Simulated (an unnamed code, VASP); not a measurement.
# MgO: VASP beside the unnamed code, part 2 of 2

Wanted: the spread between two codes on one cell, functional and k mesh. The cell is taken from a series of runs on this material, whose earlier steps may have relaxed, scaled, displaced or heated it; both programs get it as it stands.

VASP 6.6.1 and the unnamed code.

So far: Set-up; the unnamed code: relaxation of cell and atoms, PBEsol, pair 1; VASP: relaxation of cell and atoms, PBEsol, pair 1; Differences.

### 5. VASP: relaxation of cell and atoms, PBEsol, pair 2

Level of this step: PBEsol; plane waves and PAW (Mg, O) (VASP).

The relaxed volume is the usual yardstick between codes: in a stiff, nearly cubic crystal its relative difference is about their pressure difference at one cell divided by the bulk modulus.

The input, INCAR:

```
SYSTEM = MgO
PREC = Accurate
ENCUT = 600
EDIFF = 1E-07
NELM = 120
ISMEAR = 0
SIGMA = 0.02
LREAL = .FALSE.
ALGO = Normal
GGA = PS
NBANDS = 14
LORBIT = 11
LWAVE = .FALSE.
LCHARG = .FALSE.
ISIF = 3
IBRION = 2
NSW = 80
EDIFFG = -0.005
LASPH = .TRUE.
GGA_COMPAT = .FALSE.
NELMIN = 4
EFERMI = MIDGAP
KPAR = 2
```

The input, POSCAR:

```
MgO
1.0
    3.4863780000      0.0000000000      0.0000000000
   -1.7431890000      3.0192920000      0.0000000000
    0.0000000000      0.0000000000      4.1780410000
Mg O
2 2
Direct
    0.6666668322      0.3333333332      0.7500000000
    0.3333334988      0.6666666666      0.2500000000
    0.6666668322      0.3333333332      0.2500000000
    0.3333334988      0.6666666666      0.7500000000
```

The input, KPOINTS:

```
Automatic mesh
0
Gamma
9 9 6
0 0 0
```

PAW data sets: Mg and O (PBE family, release 64).

Launch:

```
> mpirun -np 2 vasp_std
```

Numbers of over 12 decimals in the logs are rounded to 6 here.

What it wrote:

```text
[banner, memory and clock lines left out]
running    2 mpi-ranks, on    1 nodes
[...]
[... a notice as in an earlier step ...]

 LDA part: xc-table for (Slater+PW92), standard interpolation
 POSCAR, INCAR and KPOINTS ok, starting setup
[...]
entering main loop
       N       E                     dE             d eps       ncg     rms          rms(c)
DAV:   1     0.737702557265E+02    0.73770E+02   -0.83474E+03  1344   0.114E+03
DAV:   2    -0.233821813962E+02   -0.97152E+02   -0.88550E+02  1890   0.229E+02
DAV:   3    -0.283612784501E+02   -0.49791E+01   -0.49555E+01  1704   0.541E+01
DAV:   4    -0.283866219868E+02   -0.25344E-01   -0.25341E-01  1548   0.453E+00
[...]
DAV:  12    -0.247639860389E+02   -0.72476E-06   -0.20867E-06  1512   0.115E-02    0.837E-03
DAV:  13    -0.247639849011E+02    0.11377E-05   -0.45195E-06  1668   0.179E-02    0.782E-04
DAV:  14    -0.247639849345E+02   -0.33405E-07   -0.62394E-08   882   0.235E-03
   1 F= -.24763985E+02 E0= -.24763985E+02  d E =-.247640E+02
[...]
DAV:   4    -0.247643216531E+02    0.21342E-04   -0.24950E-05  1578   0.483E-02    0.953E-03
DAV:   5    -0.247643203631E+02    0.12900E-05   -0.36884E-06  1644   0.157E-02    0.166E-03
DAV:   6    -0.247643200599E+02    0.30312E-06   -0.91197E-08  1050   0.262E-03    0.445E-04
DAV:   7    -0.247643200544E+02    0.55575E-08   -0.53994E-09   810   0.600E-04
   2 F= -.24764320E+02 E0= -.24764320E+02  d E =-.335120E-03
 trial-energy change:   -0.000335  1 .order   -0.000339   -0.000984    0.000306
 step:   0.7594(harm=  0.7626)  dis= 0.00000  next Energy=   -24.764357 (dE=-0.372E-03)
[...]
N       E                     dE             d eps       ncg     rms          rms(c)
DAV:   1    -0.247645818689E+02   -0.26181E-03   -0.36218E-03  1392   0.576E-01    0.113E-01
DAV:   2    -0.247643606494E+02    0.22122E-03   -0.83641E-04  1452   0.244E-01    0.123E-02
DAV:   3    -0.247643579717E+02    0.26777E-05   -0.18017E-05  1440   0.392E-02    0.708E-03
DAV:   4    -0.247643567600E+02    0.12117E-05   -0.14459E-06  1572   0.116E-02    0.230E-03
DAV:   5    -0.247643567356E+02    0.24353E-07   -0.20864E-07  1004   0.378E-03
   3 F= -.24764357E+02 E0= -.24764357E+02  d E =-.371801E-03
[...]
reached required accuracy - stopping structural energy minimisation
```

OUTCAR, selected parts (step 5):

```text
  Total       -0.0136142     -0.0136142      0.0177191      0.0000000     -0.0000000     -0.0000000
  in kB       -0.4937825     -0.4937825      0.6426661      0.0000000     -0.0000000     -0.0000000
  external PRESSURE =      -0.1149663 kB  Pullay stress =       0.0000000 kB

 POSITION                                       TOTAL-FORCE (eV/Angst)
 -----------------------------------------------------------------------------------
      1.74533      1.00767      3.13967         0.000000      0.000000      0.000000
      0.00000      2.01533      1.04656         0.000000      0.000000      0.000000
      1.74533      1.00767      1.04656         0.000000     -0.000000      0.000000
      0.00000      2.01533      3.13967        -0.000000      0.000000      0.000000
 -----------------------------------------------------------------------------------
    total drift:                               -0.000772     -0.000014      0.000000

  FREE ENERGIE OF THE ION-ELECTRON SYSTEM (eV)
  ---------------------------------------------------
  free  energy   TOTEN  =       -24.7643567356 eV

  energy  without entropy=      -24.7643567356  energy(sigma->0) =      -24.76435674

[... 2 parts as in an earlier step ...]

[... 2 further parts left out ...]
[key lines of the parts left out:]
E-fermi :   3.4993
```

### 6. The unnamed code: relaxation of cell and atoms, PBEsol, pair 2

The same cell, functional, mesh and smearing now go to the unnamed code, which takes its cutoff from its data sets.

The cell is taken from a series of runs on this material, whose earlier steps may have relaxed, scaled, displaced or heated it; both programs get it as it stands.

The input, input.yaml:

```yaml
crystal:
  lattice:
    - [3.486378, 0.0, 0.0]
    - [-1.743189, 3.019292, 0.0]
    - [0.0, 0.0, 4.178041]
  atoms:
    - { symbol: Mg, position: [0.666667, 0.333333, 0.75] }
    - { symbol: Mg, position: [0.333333, 0.666667, 0.25] }
    - { symbol: O, position: [0.666667, 0.333333, 0.25] }
    - { symbol: O, position: [0.333333, 0.666667, 0.75] }
kpoints:
  mp_grid: { grid: [9, 9, 6] }
hamiltonian:
  xc: pbesol
scf:
  occupations: { method: gaussian, width: 0.02 }
output:
  forces: true
  stress: true
  eigenvalues: true
  write_density: true
  write_potential: true
  elf: true
  volumetric_format: npy
relax:
  adjacent_minimum: "off"
  f_tol: 0.005
  max_steps: 80
  cell: { stress_tol: 0.05 }
```

Launch:

```
> dft run input.yaml --threads 2 --pin off --max-ram 5120MiB --backend cpu --events-out ev --progress --plain --runs-dir out
```

What it wrote:

```text
[...]
--- Relaxed structure (5 steps of the walk, 5 accepted, 2 SCFs on fresh bases) ---
[...]
cell:  # Å, volume = 44.3399 Å³
    - [3.493950, 0, 0.0]
    - [-1.746975, 3.025850, 0.0]
    - [0.0, 0.0, 4.194026]
  atoms:
    - { symbol: Mg, position: [0.666667, 0.333333, 0.75] }
    - { symbol: Mg, position: [0.333333, 0.666667, 0.25] }
    - { symbol: O, position: [0.666667, 0.333333, 0.25] }
    - { symbol: O, position: [0.333333, 0.666667, 0.75] }
[key lines of the parts left out:]
SCF converged after 5 iterations
Free energy (F): -4951.482243 eV
Fermi energy:    7.637410 eV
P = ⅓ Tr σ = 0.0034 GPa (0.034 kbar)
```

Wall time 13 s (2 threads of Arm Neoverse N1, shared host).

### 7. Comparison

What differs besides the data sets and the points named for the pairs above, as far as they apply: the data sets hold 32 valence electrons in the unnamed code (on its default PAW (the set named soft_2) files) and 16 in VASP. Total energies have different zeros and are not compared.

Compared:

```
                                         quantity  unnamed  VASP  difference
                                      volume (Å³)   44.34  44.17     +0.38 %
edge a after relaxation, in the typed setting (Å)   3.494  3.491     +0.09 %
edge c after relaxation, in the typed setting (Å)   4.194  4.186     +0.19 %
```

### 8. VASP: zone-centre phonons, PBEsol

Second derivatives magnify differences that forces hide, and they need a tight electronic threshold.

The input, INCAR:

```
SYSTEM = MgO
PREC = Accurate
ENCUT = 600
EDIFF = 1E-08
NELM = 120
ISMEAR = 0
SIGMA = 0.01
LREAL = .FALSE.
ALGO = Normal
GGA = PS
NBANDS = 14
LORBIT = 11
LWAVE = .FALSE.
LCHARG = .FALSE.
ISIF = 2
IBRION = 8
LEPSILON = .TRUE.
LASPH = .TRUE.
GGA_COMPAT = .FALSE.
EFERMI = MIDGAP
KPAR = 2
```

The input, POSCAR:

```
MgO
1.0
    3.4939500481      0.0000000000      0.0000000000
   -1.7469750241      3.0258495012      0.0000000000
    0.0000000000      0.0000000000      4.1940264038
Mg O
2 2
Direct
    0.6666666666      0.3333333332      0.7500000000
    0.3333333332      0.6666666666      0.2500000000
    0.6666666666      0.3333333332      0.2500000000
    0.3333333332      0.6666666666      0.7500000000
```

KPOINTS is that of step 5.

Launch:

```
> mpirun -np 2 vasp_std
```

What it wrote:

```text
[... set-up lines as in an earlier step ...]
 entering main loop
       N       E                     dE             d eps       ncg     rms          rms(c)
DAV:   1     0.746194869871E+02    0.74619E+02   -0.83123E+03  1344   0.114E+03
DAV:   2    -0.231942402024E+02   -0.97814E+02   -0.88207E+02  1742   0.231E+02
DAV:   3    -0.283501446589E+02   -0.51559E+01   -0.51338E+01  1746   0.553E+01
DAV:   4    -0.283761584858E+02   -0.26014E-01   -0.26012E-01  1494   0.457E+00
[...]
DAV:  14    -0.247648080073E+02   -0.34825E-07   -0.70518E-08  1446   0.242E-03    0.189E-04
DAV:  15    -0.247648080270E+02   -0.19695E-07   -0.21777E-09   924   0.424E-04    0.443E-05
DAV:  16    -0.247648080277E+02   -0.67269E-09   -0.93274E-11   786   0.101E-04
   1 F= -.24764808E+02 E0= -.24764808E+02  d E =0.000000E+00
 Linear response reoptimize wavefunctions to high precision
DAV:   1    -0.247648080279E+02   -0.22953E-09   -0.51480E-11   960   0.683E-05
DAV:   2    -0.247648080279E+02    0.29786E-10   -0.42920E-12   774   0.137E-05
 Linear response G [H, r] |phi>, progress :
  Direction:   1
[...]
RMM:  12    -0.364663167239E+00    0.51828E-08   -0.60981E-10  6218   0.886E-06    0.140E-07
 first order change of Fermi-energy  -0.65928E-04
 force on displaced ion       3 direction 1 : -10.420  -0.000   0.000
 Born effective charge ion    3 direction 1 :  -1.769  -0.000   0.000
 Linear response progress:
  Degree of freedom:   4/  4
       N       E                     dE             d eps       ncg     rms          rms(c)
RMM:   1    -0.370493529552E+00   -0.37049E+00    0.41638E-01  3238   0.423E+00
RMM:   2    -0.370163525777E+00    0.33000E-03   -0.24423E-03  2874   0.365E-01    0.128E-01
RMM:   3    -0.371240646819E+00   -0.10771E-02   -0.31147E-04  2730   0.173E-01    0.654E-02
RMM:   4    -0.372974983936E+00   -0.17343E-02   -0.34127E-04  2751   0.166E-01    0.162E-02
[...]
RMM:   9    -0.372988299300E+00   -0.28564E-06    0.56826E-08  3211   0.629E-05    0.750E-06
RMM:  10    -0.372988317509E+00   -0.18209E-07   -0.16073E-10  3268   0.193E-05    0.261E-06
RMM:  11    -0.372988321936E+00   -0.44275E-08   -0.20258E-08  3133   0.156E-05    0.765E-07
 first order change of Fermi-energy   0.56342E-04
 force on displaced ion       3 direction 3 :  -0.000  -0.000 -10.907
 Born effective charge ion    3 direction 3 :   0.000  -0.000  -1.998
 Born effective charges drift removed
 Linear response finished
```

From OUTCAR (step 8):

```text
 POSITION                                       TOTAL-FORCE (eV/Angst)
 -----------------------------------------------------------------------------------
      1.74698      1.00862      3.14552         0.000000     -0.000000      0.000000
     -0.00000      2.01723      1.04851        -0.000000      0.000000      0.000000
      1.74698      1.00862      1.04851        -0.000000      0.000000     -0.000000
     -0.00000      2.01723      3.14552         0.000000      0.000000      0.000000
 -----------------------------------------------------------------------------------
    total drift:                                0.000000      0.000001      0.000000

 MACROSCOPIC STATIC DIELECTRIC TENSOR (including local field effects in DFT)
 ------------------------------------------------------
           2.994812    -0.000000     0.000000
          -0.000000     2.994812     0.000000
           0.000000    -0.000000     3.008861
 ------------------------------------------------------

 MACROSCOPIC STATIC DIELECTRIC TENSOR IONIC CONTRIBUTION
 ------------------------------------------------------
           2.955481    -0.000000     0.000000
          -0.000000     2.955481     0.000000
           0.000000     0.000000     6.523438
 ------------------------------------------------------

[... 1 part as in an earlier step ...]
```

### 9. The unnamed code: zone-centre phonons, PBEsol

The same cell, functional and mesh now go to the unnamed code, which takes its cutoff from its data sets.

The cell is taken from a series of runs on this material, whose earlier steps may have relaxed, scaled, displaced or heated it; both programs get it as it stands.

The input, input.yaml:

```yaml
crystal:
  lattice:
    - [3.4939500481, 0.0, 0.0]
    - [-1.7469750241, 3.0258495012, 0.0]
    - [0.0, 0.0, 4.1940264038]
  atoms:
    - { symbol: Mg, position: [0.6666666667, 0.3333333333, 0.75] }
    - { symbol: Mg, position: [0.3333333333, 0.6666666667, 0.25] }
    - { symbol: O, position: [0.6666666667, 0.3333333333, 0.25] }
    - { symbol: O, position: [0.3333333333, 0.6666666667, 0.75] }
kpoints:
  mp_grid: { grid: [9, 9, 6] }
hamiltonian:
  xc: pbesol
scf:
  occupations: { method: fixed }
output:
  eigenvalues: true
phonons:
  method: dfpt
  dielectric: true
  rigid_motions: translations
```

Launch:

```
> dft run input.yaml --threads 2 --pin off --max-ram 5120MiB --backend cpu --events-out ev --progress --plain --runs-dir out
```

What it wrote:

```text
[...]
Crystal: 4 atoms, lattice volume = 44.340 Å³
Basis set: ecut = 420 eV, 837 PW (Γ), exchange–correlation on 48×48×60 points (8 copies of the dense FFT grid, shifted against one another)
Bands: 20, of which v1, the nominal top of the filled ones, is band 16 counted from 1 (15 counted from 0)
Symmetry: 24 space group operations
k-points: 140 of 486 (irreducible under 2 space group operations, time reversal used)
[...]
optical modes at Γ + LO–TO along q̂ = [1.0000, 0.0000, 0.0000]:
      ω (cm⁻¹)  modes    IR ((D/Å)²/amu)
[...]
optical modes at Γ + LO–TO along q̂ = [0.0000, 1.0000, 0.0000]:
      ω (cm⁻¹)  modes    IR ((D/Å)²/amu)
[...]
optical modes at Γ + LO–TO along q̂ = [0.0000, 0.0000, 1.0000]:
      ω (cm⁻¹)  modes    IR ((D/Å)²/amu)
[...]
491.06      2            30.0894
        499.35      2             0.0000
        532.15      1             0.0000
        665.08      1            19.3766
[key lines of the parts left out:]
SCF converged after 8 iterations
Free energy (F): -4951.482243 eV
Fermi energy:    6.000031 eV
```

Wall time 2 min (2 threads of Arm Neoverse N1, shared host).

### 10. Side by side

What differs besides the data sets and the points named for the pairs above, as far as they apply: VASP's response is taken on the typed mesh, the unnamed code refines its own for the field response alone; the data sets hold 32 valence electrons in the unnamed code (on its default PAW (the set named soft_2) files) and 16 in VASP. Total energies have different zeros and are not compared.

The two programs side by side:

| quantity | unnamed code | VASP | difference |
| --- | --- | --- | --- |
| ε∞ xx | 3.05 | 2.99 | +1.79 % |
| ε∞ yy | 3.05 | 2.99 | +1.79 % |
| ε∞ zz | 3.07 | 3.01 | +2.17 % |
| Born charge of Mg1 (mean of the diagonal) (e) | 1.85 | 1.85 | +0.01 |
| Born charge of O3 (mean of the diagonal) (e) | -1.85 | -1.85 | -0.01 |
| optical mode 1 to 2 (cm⁻¹) | 288.7 | 290.0 | -0.46 % |
| optical mode 3 (cm⁻¹) | 373.0 | 375.2 | -0.57 % |
| optical mode 4 (cm⁻¹) | 405.1 | 407.4 | -0.58 % |
| optical mode 5 to 6 (cm⁻¹) | 491.1 | 493.6 | -0.51 % |
| optical mode 7 to 8 (cm⁻¹) | 499.4 | 501.7 | -0.47 % |
| optical mode 9 (cm⁻¹) | 532.1 | 535.4 | -0.60 % |

Modes are paired by rising frequency, not by their patterns, so a pair may set unlike modes beside each other; they are those without the splitting of longitudinal modes.

### 11. Summary of results

```
difference in volume (relaxation of cell and atoms, PBEsol, pair 1)                                                  : 0.39 %
difference in volume (relaxation of cell and atoms, PBEsol, pair 2)                                                  : 0.38 %
r.m.s. difference of the optical zone-centre modes, each program's sorted by frequency (zone-centre phonons, PBEsol) : 2.3 cm⁻¹
difference in ε∞ zz (zone-centre phonons, PBEsol)                                                                    : +2.2 %
```

The difference in volume is 0.39 % (relaxation of cell and atoms, PBEsol, pair 1), within the 1.2 % picked in this series as the mark of a large difference, as far as the stopping tolerances let one tell. The data sets hold unlike numbers of valence electrons (32 in the unnamed code and 16 in VASP), so part of the differences may come from the potentials. Among the rows given in per cent, the largest difference of the zone-centre phonons, PBEsol pair is in ε∞ zz, +2.2 %. How closely two codes agree says nothing of how well the functional describes the real material.

[Lines on the potential files, build, host, timing and source positions are cut from VASP's logs without a mark.]

[Logs are printed without paths, hosts, clocks, repeated set-up lines and the standing remarks that a program may print on its own settings, such as how far it seeks lower states.]

[Hosts, paths, dates, database ids (printed as entryN), source tags and the programs' standing remarks are cut or masked in the printed files.]

[VASP runs that did not converge can be left out without a line of their own.]
